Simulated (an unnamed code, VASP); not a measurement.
**Cross-check of Ca2Ge between VASP and the unnamed code**

Aim: how closely do two programs agree when they are given the same cell, functional and k mesh? The cell is taken from a series of VASP runs on this material, whose earlier steps may have relaxed, scaled or displaced it; both programs get it as it stands. Other levels of theory on this material are compared in a session of their own.

Main program and level: unnamed code; plane waves, with VASP 6.6.1 beside it; single point at LDA.

## 1. Set-up

Symmetry: Fm-3m, No. 225, cubic system. The conventional cell has a = 7.187 Å, b = 7.187 Å, c = 7.187 Å, α = 90.00°, β = 90.00°, γ = 90.00°. Nearest to Ca lie 4 Ge at 3.11 Å. Nearest to Ge lie 8 Ca at 3.11 Å. Farther neighbours are not listed.

## 2. The unnamed code: single point, LDA

The unnamed code runs on its default PAW (the set named soft_2) files.

With cell and atoms fixed, the geometry can't cause a difference; cores, projectors, grids and the points listed under the comparison can.

File input.yaml:

```yaml
crystal:
  lattice:
    - [0.0, 3.593705, 3.593705]
    - [3.593705, 0.0, 3.593705]
    - [3.593705, 3.593705, 0.0]
  atoms:
    - { symbol: Ca, position: [0.75, 0.75, 0.75] }
    - { symbol: Ca, position: [0.25, 0.25, 0.25] }
    - { symbol: Ge, position: [0.0, 0.0, 0.0] }
hamiltonian:
  xc: lda
  pseudopotentials: { kind: paw }
kpoints:
  mp_grid: { grid: [8, 8, 8] }
scf:
  occupations: { method: gaussian, width: 0.02 }
  n_extra_bands: 4
output:
  forces: true
  stress: true
  eigenvalues: true
```

On the command line:

```bash
> dft run input.yaml --threads 2 --pin off --max-ram 4608MiB --backend cpu --events-out ev --progress --plain --runs-dir out
```

Numbers of over 12 decimals in the logs are rounded to 6 here.

Log:

```text
scf.n_extra_bands = 4 over 17 filled bands (N_el = 34.0): the run solves 21 bands
Engine: dft, x86_64-unknown-linux-gnu
Pseudopotentials: kind: paw
Pseudopotential: Ca, paw, valence charge 10, recommended cutoff 420 eV (normal), Ca.paw
Pseudopotential: Ge, paw, valence charge 14, recommended cutoff 420 eV (normal), Ge.paw
Functional definition: SPW92
  exchange = slater_x
  correlation = pw_c
Crystal: 3 atoms, lattice volume = 92.823 Å³
Basis set: ecut = 420 eV, 1837 PW (Γ)
Bands: 21, of which v1, the nominal top of the filled ones, is band 17 counted from 1 (16 counted from 0)
Symmetry: 48 space group operations
Space group: Fm-3m (ITA 225), of the structure as read, at distance tolerance 4.5e-5 Å
k-points: 29 of 512
Non-local potential: Ca, projectors of the file, l = 0: 3, l = 1: 2, l = 2: 2
Non-local potential: Ge, projectors of the file, l = 0: 2, l = 1: 2, l = 2: 3, l = 3: 1
PAW form: soft (Blöchl's): semilocal exchange-correlation on the pseudo side does not see the compensation charge
PAW frozen core: Ca, regenerated for the run's functional, and the local potential with it (the file was generated under x = pbe(κ = 0.804, μ = 0.219515), c = pbe(β = 0.066725))
PAW frozen core: Ge, regenerated for the run's functional, and the local potential with it (the file was generated under x = pbe(κ = 0.804, μ = 0.219515), c = pbe(β = 0.066725))
PAW one-centre angular grid: Ca, 110 points (default); XC on 64 Gauss nodes
PAW one-centre angular grid: Ge, 590 points (default); XC on 64 Gauss nodes
Initial density: superposition of atomic densities (neutral atoms: chi_scale 0, normalization atom), corrected by the library's trained network
Initial wavefunctions: pseudopotential atomic-orbital guess
Functional: x = slater, c = lda
SCF iter   1: F=—  HF=-7762.850002 eV  |F-HF|=—  |Δ(HF+E_count)|=         —  Δρ=4.63e-3  dr2=1.17e-2  ethr=1.77e-3  ⟨swp⟩=7.6  Hψ=3287  notcnv=0
preconditioner: auto → none  [insulator: Δε(μ)=0.561 eV  Ē_g=4.748 eV  σ=0.020 eV  W_gap=1.00  n_scr=14 (ndim 8)  ℏωp=10.9 eV  f_vac=0.008  D(μ)=0.00/eV (n_scr^D=0)  ε∞_Penn≈6.3]
SCF iter   2: F=—  HF=-7762.848942 eV  |F-HF|=—  |Δ(HF+E_count)|=   1.06e-3  Δρ=2.05e-3  dr2=2.62e-3  ethr=3.45e-5  ⟨swp⟩=3.8  Hψ=1470  notcnv=0
SCF iter   3: F=—  HF=-7762.849012 eV  |F-HF|=—  |Δ(HF+E_count)|=   7.05e-5  Δρ=7.89e-4  dr2=6.34e-4  ethr=7.72e-6  ⟨swp⟩=2.0  Hψ=830  notcnv=0
SCF iter   4: F=—  HF=-7762.848895 eV  |F-HF|=—  |Δ(HF+E_count)|=   1.18e-4  Δρ=1.75e-4  dr2=2.54e-5  ethr=1.86e-6  ⟨swp⟩=2.0  Hψ=1052  notcnv=0
SCF iter   5: F=—  HF=-7762.848884 eV  |F-HF|=—  |Δ(HF+E_count)|=   1.09e-5  Δρ=2.11e-5  dr2=3.64e-7  ethr=7.46e-8  ⟨swp⟩=2.0  Hψ=1044  notcnv=0
SCF iter   6: F=-7762.848884 eV  HF=-7762.848884 eV  |F-HF|=4.22e-9  |Δ(HF+E_count)|=   2.71e-8  Δρ=6.01e-6  dr2=1.39e-8  ethr=2.94e-10  ⟨swp⟩=5.8  Hψ=2588  notcnv=0
SCF 1 converged in 6 iterations: F = -7762.848884 eV  dr2 = 1.39e-8
  greatest PAW one-centre occupation: 0.998 electrons in one spin orbital (limit 2), on the Ge atom at site 2 (counted from 0), in its partial waves of l = 2
SCF converged after 6 iterations
Free energy (F): -7762.848884 eV
Harris-Foulkes:  -7762.848884 eV  (|F-HF|=4.22e-9)
Internal energy: -7762.848884 eV  (E = F + TS)
E sigma→0 (E₀):  -7762.848884 eV
Fermi energy:    5.815915 eV
--- Per-component energies (eV) ---
  E_band       = -476.237416
  E_kinetic    = 665.638059
  E_local      = -4317.163893  (includes V_loc(G=0)·N_el)
  E_nonlocal   = 555.003039
  E_hartree    = 1736.551222
  E_xc         = -344.906481
  E_vxc        = -404.174263  (∫ρ·V_xc dr)
  E_paw        = -3573.522177  (= ΣΔE_a)
  E_vpaw       = -448.645779  (= ΣTr[D̂ρ^β])
  E_aug_tail   = 0.000332  (compensation charges beyond the density's cutoff)
  E_ewald      = -2486.923642
  E_core_change = 2.474658  (= ΣΔE_core)
  E_smearing   = -0.000000  (= −TS)
  E_closure    = 0.000000  (closes the sum)
  Σ components = -7762.848884   (vs F -7762.848884, Δ=0.00e0)
--- Forces (eV/Å), atoms counted from 1 ---
  atom   1  Ca     0.00000000    -0.00000000     0.00000000
  atom   2  Ca    -0.00000000     0.00000000     0.00000000
  atom   3  Ge    -0.00000000     0.00000000     0.00000000
  max |Σ_I F_I| component: 1.85e-17 eV/Å
--- Stress (GPa, compression-positive) ---
       -2.614020       0.000000      -0.000000
       -0.000000      -2.614020      -0.000000
       -0.000000       0.000000      -2.614020
  P = ⅓ Tr σ = -2.6140 GPa (-26.140 kbar)
--- Band table (eV; the first three rows and the last of 29) ---
  k-point 0: bands = [... 13 lower, -1.7726, 5.1470, 5.1470, 5.1470, 6.7099, 7.3568, 7.3568, 10.4883]
  k-point 1: bands = [... 13 lower, -1.6996, 4.7204, 5.1927, 5.1927, 7.3331, 7.4011, 7.4011, 9.9072]
  k-point 2: bands = [... 13 lower, -1.5139, 4.1326, 5.3053, 5.3053, 7.5452, 7.5452, 8.2319, 9.2782]
  k-point 28: bands = [... 13 lower, -1.0556, 4.3035, 4.3035, 5.2296, 6.6689, 8.0632, 8.0632, 8.9113]
```

It took 1.3 s on 2 threads of Intel Xeon at 2.60GHz (Ice Lake), shared host; peak memory 0.41 GiB; 2.5 s of CPU time.

The run ends at a pressure of -2.61 GPa.

## 3. VASP: single point, LDA

The same cell, functional (in two slightly different forms), mesh and smearing now go to VASP, with its own data sets and cutoff.

Lines of VASP's logs that name or quote its potential files are left out.

File INCAR:

```
SYSTEM = Ca2Ge
PREC = Accurate
ENCUT = 410
EDIFF = 1E-08
NELM = 100
ISMEAR = 0
SIGMA = 0.02
LREAL = .FALSE.
ALGO = Normal
GGA = CA
NBANDS = 23
LORBIT = 11
LWAVE = .FALSE.
LCHARG = .FALSE.
KPAR = 4
```

File POSCAR:

```
Ca2Ge
1.0
    0.0000000000      3.5937050000      3.5937050000
    3.5937050000      0.0000000000      3.5937050000
    3.5937050000      3.5937050000      0.0000000000
Ca Ge
2 1
Direct
    0.7500000000      0.7500000000      0.7500000000
    0.2500000000      0.2500000000      0.2500000000
    0.0000000000      0.0000000000      0.0000000000
```

File KPOINTS:

```
Automatic mesh
0
Gamma
8 8 8
0 0 0
```

File KPOINTS_OPT:

```
points round the band edges
26
Reciprocal
  0.5000000000   0.0000000000   0.5000000000 1
  0.5000000000   0.0000000000   0.5000000000 1
  0.5000000000  -0.0045756473   0.4954243527 1
  0.5000000000   0.0045756473   0.5045756473 1
  0.4954243527   0.0000000000   0.4954243527 1
  0.5045756473  -0.0000000000   0.5045756473 1
  0.4954243527  -0.0045756473   0.5000000000 1
  0.5045756473   0.0045756473   0.5000000000 1
  0.5000000000  -0.0171586774   0.4828413226 1
  0.5000000000   0.0171586774   0.5171586774 1
  0.4828413226   0.0000000000   0.4828413226 1
  0.5171586774  -0.0000000000   0.5171586774 1
  0.4828413226  -0.0171586774   0.5000000000 1
  0.5171586774   0.0171586774   0.5000000000 1
  0.5000000000  -0.0045756473   0.4954243527 1
  0.5000000000   0.0045756473   0.5045756473 1
  0.4954243527   0.0000000000   0.4954243527 1
  0.5045756473  -0.0000000000   0.5045756473 1
  0.4954243527  -0.0045756473   0.5000000000 1
  0.5045756473   0.0045756473   0.5000000000 1
  0.5000000000  -0.0171586774   0.4828413226 1
  0.5000000000   0.0171586774   0.5171586774 1
  0.4828413226   0.0000000000   0.4828413226 1
  0.5171586774  -0.0000000000   0.5171586774 1
  0.4828413226  -0.0171586774   0.5000000000 1
  0.5171586774   0.0171586774   0.5000000000 1
```

Potentials, in the order of the species: Ca_sv and Ge_d (LDA family, release 64).

On the command line:

```bash
> mpirun -np 4 vasp_std
```

Log:

```text
[banner, memory and clock lines left out]
running    4 mpi-ranks, on    1 nodes
 distrk:  each k-point on    1 cores,    4 groups
 distr:  one band on    1 cores,    1 groups

 POSCAR found type information on POSCAR CaGe
 POSCAR found :  2 types and       3 ions
 LDA part: xc-table for (Slater(with rela. corr.)+CA(PZ))
 , standard interpolation
 POSCAR, INCAR and KPOINTS ok, starting setup
 FFT: planning ... GRIDC
 FFT: planning ... GRID_SOFT
 FFT: planning ... GRID
 WAVECAR not read
 entering main loop
       N       E                     dE             d eps       ncg     rms          rms(c)
DAV:   1     0.295865908798E+03    0.29587E+03   -0.15639E+04  1474   0.203E+03
DAV:   2     0.216069413115E+02   -0.27426E+03   -0.26851E+03  1348   0.575E+02
DAV:   3    -0.792412260428E+01   -0.29531E+02   -0.29364E+02  1663   0.138E+02
DAV:   4    -0.121713102711E+02   -0.42472E+01   -0.42341E+01  2640   0.374E+01
DAV:   5    -0.122416753537E+02   -0.70365E-01   -0.70346E-01  1663   0.499E+00    0.563E+00
DAV:   6    -0.116432684354E+02    0.59841E+00   -0.12544E+00  1876   0.493E+00    0.297E+00
DAV:   7    -0.115336853767E+02    0.10958E+00   -0.41715E-01  1901   0.352E+00    0.786E-01
DAV:   8    -0.115291073597E+02    0.45780E-02   -0.57306E-02  1768   0.283E+00    0.147E-01
DAV:   9    -0.115288027492E+02    0.30461E-03   -0.10936E-02  1840   0.108E+00    0.121E-01
DAV:  10    -0.115286867019E+02    0.11605E-03   -0.25482E-03  1901   0.288E-01    0.297E-02
DAV:  11    -0.115286563104E+02    0.30391E-04   -0.19960E-04  1800   0.755E-02    0.662E-03
DAV:  12    -0.115286565061E+02   -0.19572E-06   -0.24892E-05  2152   0.226E-02    0.407E-03
DAV:  13    -0.115286563526E+02    0.15350E-06   -0.27818E-06  2231   0.165E-02    0.224E-03
DAV:  14    -0.115286563717E+02   -0.19088E-07   -0.16402E-07  1951   0.246E-03    0.215E-03
DAV:  15    -0.115286564124E+02   -0.40687E-07   -0.34908E-07  1799   0.559E-03    0.234E-03
DAV:  16    -0.115286563877E+02    0.24749E-07   -0.74893E-08  1745   0.251E-03    0.969E-04
DAV:  17    -0.115286563844E+02    0.32915E-08   -0.11575E-08  1315   0.903E-04
   1 F= -.11528656E+02 E0= -.11528656E+02  d E =-.101526E-21
 Start KPOINTS_OPT (optional k-point list driver)
k-point batch [1-26\26]
       N       E                     dE             ncg
DAV:   1    -0.747185082033E+04   -0.30415E+05     1287
DAV:   2    -0.144401321859E+05   -0.69683E+04     1224
DAV:   3    -0.152359570951E+05   -0.79582E+03     1899
DAV:   4    -0.152910177712E+05   -0.55061E+02     1941
DAV:   5    -0.152927459930E+05   -0.17282E+01     1834
DAV:   6    -0.152927670283E+05   -0.21035E-01     1741
DAV:   7    -0.152927676428E+05   -0.61452E-03     1677
DAV:   8    -0.152927676751E+05   -0.32298E-04     2078
DAV:   9    -0.152927676757E+05   -0.59814E-06     1656
DAV:  10    -0.152927676757E+05   -0.17986E-07     1230
DAV:  11    -0.152927676757E+05   -0.18772E-08     1074
```

Parts of OUTCAR (step 3):

```text
ion  position               nearest neighbor table
   1  0.750  0.750  0.750-
   2  0.250  0.250  0.250-
   3  0.000  0.000  0.000-

  LATTYP: Found a face centered cubic cell.
 ALAT       =     7.1874100000

 Subroutine GETGRP returns: Found 48 space group operations
 (whereof 48 operations were pure point group operations)

The static configuration has the point symmetry O_h .

 Found     29 irreducible k-points:

   k-points           NKPTS =     29   k-points in BZ     NKDIM =     29   number of bands    NBANDS=     23

   dimension x,y,z NGX =    36 NGY =   36 NGZ =   36
   dimension x,y,z NGXF=    72 NGYF=   72 NGZF=   72

   ENCUT  =  410.0 eV  30.13 Ry    5.49 a.u.   8.39  8.39  8.39*2*pi/ulx,y,z

   NELECT =      34.0000    total number of electrons

 k-points in reciprocal lattice and weights: Automatic mesh
   0.00000000  0.00000000  0.00000000       0.002
   0.12500000  0.00000000  0.00000000       0.016
   0.25000000  0.00000000  0.00000000       0.016
   0.37500000  0.00000000  0.00000000       0.016
   0.50000000  0.00000000  0.00000000       0.008
   0.12500000  0.12500000  0.00000000       0.012
   0.25000000  0.12500000  0.00000000       0.047
   0.37500000  0.12500000  0.00000000       0.047
   0.50000000  0.12500000  0.00000000       0.047
[...]
-0.37500000  0.50000000  0.12500000       0.023
  -0.25000000  0.50000000  0.25000000       0.012

 average (electrostatic) potential at core
       1 -47.1858       2 -47.1858       3 -75.9791

 E-fermi :   2.1325

 k-point     1 :       0.0000    0.0000    0.0000
  band No.  band energies     occupation
    ...
     13     -19.4493      2.00000
     14      -5.2990      2.00000
     15       1.6011      2.00000
     16       1.6011      2.00000
     17       1.6011      2.00000
     18       3.1856      0.00000
     19       3.8122      0.00000
     20       3.8122      0.00000
     21       6.9556      0.00000
     22       6.9556      0.00000
    ...

 k-point     2 :       0.1250    0.0000    0.0000
  band No.  band energies     occupation
    ...
     13     -19.4547      2.00000
     14      -5.2255      2.00000
     15       1.1785      2.00000
     16       1.6474      2.00000
     17       1.6474      2.00000
     18       3.8060      0.00000
     19       3.8570      0.00000
     20       3.8570      0.00000
     21       6.3726      0.00000
     22       6.6346      0.00000
    ...

 k-point     3 :       0.2500    0.0000    0.0000
  band No.  band energies     occupation
    ...
     13     -19.4696      2.00000
     14      -5.0384      2.00000
     15       0.5936      2.00000
     16       1.7613      2.00000
     17       1.7613      2.00000
     18       4.0022      0.00000
     19       4.0022      0.00000
     20       4.7042      0.00000
     21       5.7420      0.00000
     22       6.1203      0.00000
    ...

  Total       -1.5198079     -1.5198079     -1.5198079      0.0000000      0.0000000      0.0000000
  in kB      -26.2326416    -26.2326416    -26.2326416      0.0000000      0.0000000      0.0000000
  external PRESSURE =     -26.2326416 kB  Pullay stress =       0.0000000 kB

  energy-cutoff  :      410.00
  volume of cell :       92.82
      direct lattice vectors                 reciprocal lattice vectors
     0.000000000  3.593705000  3.593705000    -0.139132177  0.139132177  0.139132177
     3.593705000  0.000000000  3.593705000     0.139132177 -0.139132177  0.139132177
     3.593705000  3.593705000  0.000000000     0.139132177  0.139132177 -0.139132177

 POSITION                                       TOTAL-FORCE (eV/Angst)
 -----------------------------------------------------------------------------------
      5.39056      5.39056      5.39056        -0.000000     -0.000000     -0.000000
      1.79685      1.79685      1.79685        -0.000000      0.000000      0.000000
      0.00000      0.00000      0.00000         0.000000     -0.000000      0.000000
 -----------------------------------------------------------------------------------
    total drift:                                0.000000      0.000000      0.000000

  FREE ENERGIE OF THE ION-ELECTRON SYSTEM (eV)
  ---------------------------------------------------
  free  energy   TOTEN  =       -11.5286563844 eV

  energy  without entropy=      -11.5286563844  energy(sigma->0) =      -11.52865638

 total charge
# of ion       s       p       d       tot
------------------------------------------
    1        2.061   5.838   0.230   8.130
    2        2.061   5.838   0.230   8.130
    3        1.134   1.284   9.952  12.370
--------------------------------------------------
tot          5.257  12.960  10.412  28.630

[... 3 further parts left out ...]
```

The run ends at a pressure of -2.62 GPa.

## 4. Comparison

Known differences besides the potentials themselves: the two LDA forms differ slightly; the cutoff is 420 eV in the unnamed code and 410 eV in VASP; VASP's log shows a relativistic correction to its local exchange, the unnamed code's none. Total energies have different zeros and are not compared.

Compared:

```tsv
quantity	unnamed code	VASP	difference
pressure (GPa)	-2.61	-2.62	+0.01
gap on the k mesh (eV)	0.550	0.545	+0.005
```

A gap on the mesh is an upper bound, since the band edges may lie between its points. The unnamed code's pressure holds a Pulay correction of 0.01 GPa; VASP's holds none.

## 5. Summary of results

```
difference in gap on the k mesh (single point, LDA) : 0.0049 eV
```

What this shows: The difference in gap on the k mesh is 0.0049 eV (single point, LDA), within the 0.08 eV picked in this series as the mark of a large difference. 4 further runs of this series are not shown here. Such differences can come from data sets, numerical settings and the points named under the comparisons, not from the functional's error against experiment.

[Lines on the potential files, build, host, timing and source positions are cut from VASP's logs without a mark.]

[Logs are printed without paths, hosts, clocks, repeated set-up lines and the standing remarks that a program may print on its own settings, such as how far it seeks lower states.]

[Hosts, paths, dates, database ids (printed as entryN), source tags and the programs' standing remarks are cut or masked in the printed files.]
